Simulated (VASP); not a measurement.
# WN2: band edges, masses and strain, part 3 of 11

Wanted: where the band edges of WN2 lie, how heavy the carriers are and how strain moves the gap. The start is a computed cell from the Materials Project.

VASP 6.6.1, plane waves and PAW; the level of theory is named at each step.

So far, least gap on mesh and path (eV): step 3 (bands on a dense mesh, LDA) 1.16; step 5 (bands with spin-orbit coupling, LDA, spin-orbit coupling) 0.842.

### Step 6. Effective masses with spin-orbit coupling

Level of this step: LDA, spin-orbit coupling; plane waves and PAW (W, N) (VASP).

The masses are taken again with the coupling, at the edges of the step before.

File INCAR:

```
SYSTEM = WN2
PREC = Accurate
ENCUT = 520
EDIFF = 1E-08
NELM = 100
ISMEAR = 0
SIGMA = 0.02
LREAL = .FALSE.
ALGO = Normal
GGA = CA
LNONCOLLINEAR = .TRUE.
MAGMOM = 0 0 0 0 0 0 0 0 0
NBANDS = 28
GGA_COMPAT = .FALSE.
LASPH = .TRUE.
LSORBIT = .TRUE.
LMAXMIX = 4
LORBIT = 11
LWAVE = .FALSE.
LCHARG = .FALSE.
KPAR = 4
```

File POSCAR:

```
WN2
1.0
    2.9164120520      0.0000000000      0.0000000000
   -1.4582060260      2.5256869250      0.0000000000
    0.0000000000      0.0000000000      3.9011090000
W N
1 2
Direct
    0.6666666670      0.3333333330      0.5000000000
    0.0000000000      0.0000000000      0.8186871554
    0.0000000000      0.0000000000      0.1813128446
```

File KPOINTS:

```
Automatic mesh
0
Gamma
10 10 8
0 0 0
```

File KPOINTS_OPT:

```
points round the band edges
26
Reciprocal
  0.3333333300   0.3333333300   0.5000000000 1
  0.0000000000   0.0000000000   0.0333333300 1
  0.3296200388   0.3351899756   0.5000000000 1
  0.3370466212   0.3314766844   0.5000000000 1
  0.3333333300   0.3301175255   0.5000000000 1
  0.3333333300   0.3365491345   0.5000000000 1
  0.3333333300   0.3333333300   0.4950329538 1
  0.3333333300   0.3333333300   0.5049670462 1
  0.3194084882   0.3402957509   0.5000000000 1
  0.3472581718   0.3263709091   0.5000000000 1
  0.3333333300   0.3212740632   0.5000000000 1
  0.3333333300   0.3453925968   0.5000000000 1
  0.3333333300   0.3333333300   0.4813735766 1
  0.3333333300   0.3333333300   0.5186264234 1
 -0.0037132912   0.0018566456   0.0333333300 1
  0.0037132912  -0.0018566456   0.0333333300 1
  0.0000000000  -0.0032158045   0.0333333300 1
  0.0000000000   0.0032158045   0.0333333300 1
  0.0000000000   0.0000000000   0.0283662838 1
  0.0000000000   0.0000000000   0.0383003762 1
 -0.0139248418   0.0069624209   0.0333333300 1
  0.0139248418  -0.0069624209   0.0333333300 1
  0.0000000000  -0.0120592668   0.0333333300 1
  0.0000000000   0.0120592668   0.0333333300 1
  0.0000000000   0.0000000000   0.0147069066 1
  0.0000000000   0.0000000000   0.0519597534 1
```

The projector-augmented-wave data sets are W and N (LDA family, release 64).

Launch:

```sh
$ mpirun -np 4 vasp_ncl
```

What it wrote:

```text
[... set-up lines as in an earlier step ...]
 entering main loop
       N       E                     dE             d eps       ncg     rms          rms(c)
[... 12 cycles as in an earlier step ...]
DAV:  13    -0.341452350177E+02   -0.40458E-06   -0.14069E-06  7692   0.109E-02    0.174E-02
DAV:  14    -0.341452350821E+02   -0.64401E-07   -0.79843E-08  7160   0.245E-03    0.441E-03
DAV:  15    -0.341452350702E+02    0.11897E-07   -0.57725E-08  7036   0.196E-03    0.857E-04
DAV:  16    -0.341452350715E+02   -0.12972E-08   -0.59362E-09  4152   0.658E-04
   1 F= -.34145235E+02 E0= -.34145235E+02  d E =-.171475E-33  mag=    -0.0000    -0.0000     0.0000
 Start KPOINTS_OPT (optional k-point list driver)
k-point batch [1-26\26]
       N       E                     dE             ncg
DAV:   1     0.267064130767E+04   -0.75686E+04     1456
DAV:   2     0.383320559810E+03   -0.22873E+04     1892
DAV:   3     0.272814821274E+03   -0.11051E+03     1720
DAV:   4     0.271685734540E+03   -0.11291E+01     1676
DAV:   5     0.271670839331E+03   -0.14895E-01     1640
DAV:   6     0.271670403421E+03   -0.43591E-03     1732
DAV:   7     0.271670385583E+03   -0.17838E-04     1624
DAV:   8     0.271670384752E+03   -0.83066E-06     1692
DAV:   9     0.271670384711E+03   -0.40446E-07     1240
DAV:  10     0.271670384709E+03   -0.25294E-08     1044
```

The job ended after 78 s (4 MPI ranks of Intel Xeon Platinum 8488C (Sapphire Rapids), shared host; peak memory 1.5 GiB; 5.1 min of CPU time).

Parts of OUTCAR (step 6):

```text
   NELECT =      16.0000    total number of electrons

 E-fermi :   8.0798

 k-point     1 :       0.0000    0.0000    0.0000
  band No.  band energies     occupation
    ...
     12       5.6810      1.00000
     13       5.8803      1.00000
     14       5.8803      1.00000
     15       6.7219      1.00000
     16       6.7219      1.00000
     17       8.9704      0.00000
     18       8.9704      0.00000
     19       9.3948      0.00000
     20       9.3948      0.00000
     21      11.5464      0.00000
    ...

  Total       -2.0964037     -2.0964037     -2.2346256      0.0000000     -0.0000000     -0.0000000
  in kB     -116.8877547   -116.8877548   -124.5944971      0.0000000     -0.0000000     -0.0000000
  external PRESSURE =    -119.4566689 kB  Pullay stress =       0.0000000 kB

 POSITION                                       TOTAL-FORCE (eV/Angst)
 -----------------------------------------------------------------------------------
      1.45821      0.84190      1.95055         0.000000     -0.000000      0.000000
      0.00000      0.00000      3.19379        -0.000000      0.000000      0.017412
      0.00000      0.00000      0.70732        -0.000000      0.000000     -0.017412
 -----------------------------------------------------------------------------------
    total drift:                                0.000000     -0.000000      0.000000

  FREE ENERGIE OF THE ION-ELECTRON SYSTEM (eV)
  ---------------------------------------------------
  free  energy   TOTEN  =       -34.1452350715 eV

  energy  without entropy=      -34.1452350715  energy(sigma->0) =      -34.14523507

 Spin-Orbit-Coupling matrix elements
 Ion:    1  E_soc:     -0.3173340
 Ion:    2  E_soc:     -0.0003863
 Ion:    3  E_soc:     -0.0003863

 magnetization (x)
# of ion       s       p       d       tot
------------------------------------------
    1       -0.000  -0.000  -0.000  -0.000
    2       -0.000  -0.000   0.000  -0.000
    3        0.000   0.000   0.000   0.000
--------------------------------------------------
tot          0.000  -0.000  -0.000  -0.000

 magnetization (y)
# of ion       s       p       d       tot
------------------------------------------
    1        0.000   0.000   0.000   0.000
    2        0.000   0.000   0.000   0.000
    3        0.000   0.000   0.000   0.000
--------------------------------------------------
tot          0.000   0.000   0.000   0.000

 magnetization (z)
# of ion       s       p       d       tot
------------------------------------------
    1        0.000  -0.000   0.000  -0.000
    2        0.000   0.000   0.000   0.000
    3       -0.000   0.000   0.000   0.000
--------------------------------------------------
tot          0.000  -0.000   0.000  -0.000

[... 9 parts as in an earlier step ...]

[... 8 further parts left out ...]
```

This step gave:

* SCF cycles: 16
* pressure: -11.95 GPa
* least direct gap at k: 0.3, 0.3, 0.5

The spin moment in the PAW sphere vanishes on all atoms.

On-site spin-orbit energy by atom:

```
atom  on-site spin-orbit energy (eV)
  W1                          -0.317
  N2                           0.000
  N3                           0.000
```

Central differences; holes have negative curvature. Effective masses along the Cartesian axes:

```
edge  band from the gap  direction  step (Å⁻¹)  mass (electron masses)
 VBM                 -1          x       0.008                  -0.409
 VBM                 -1          y       0.008                 -0.4091
 VBM                 -1          z       0.008                 -0.3401
 VBM                 -1          x        0.03                 -0.4079
 VBM                 -1          y        0.03                 -0.4079
 VBM                 -1          z        0.03                 -0.3399
 CBM                  1          x       0.008                   1.516
 CBM                  1          y       0.008                   1.515
 CBM                  1          z       0.008                  0.3431
 CBM                  1          x        0.03                   1.519
 CBM                  1          y        0.03                   1.519
 CBM                  1          z        0.03                  0.3446
```

(Part 3 of 11 ends here.)

[Lines on the potential files, build, host, timing and source positions are cut from VASP's logs without a mark.]

[Logs are printed without paths, hosts, clocks, repeated set-up lines and the standing remarks that a program may print on its own settings, such as how far it seeks lower states.]

[Hosts, paths, dates, database ids (printed as entryN), source tags and the programs' standing remarks are cut or masked in the printed files.]

[In band tables of VASP the shares of atoms and orbitals are scaled to a sum of 1 inside the atoms' spheres.]
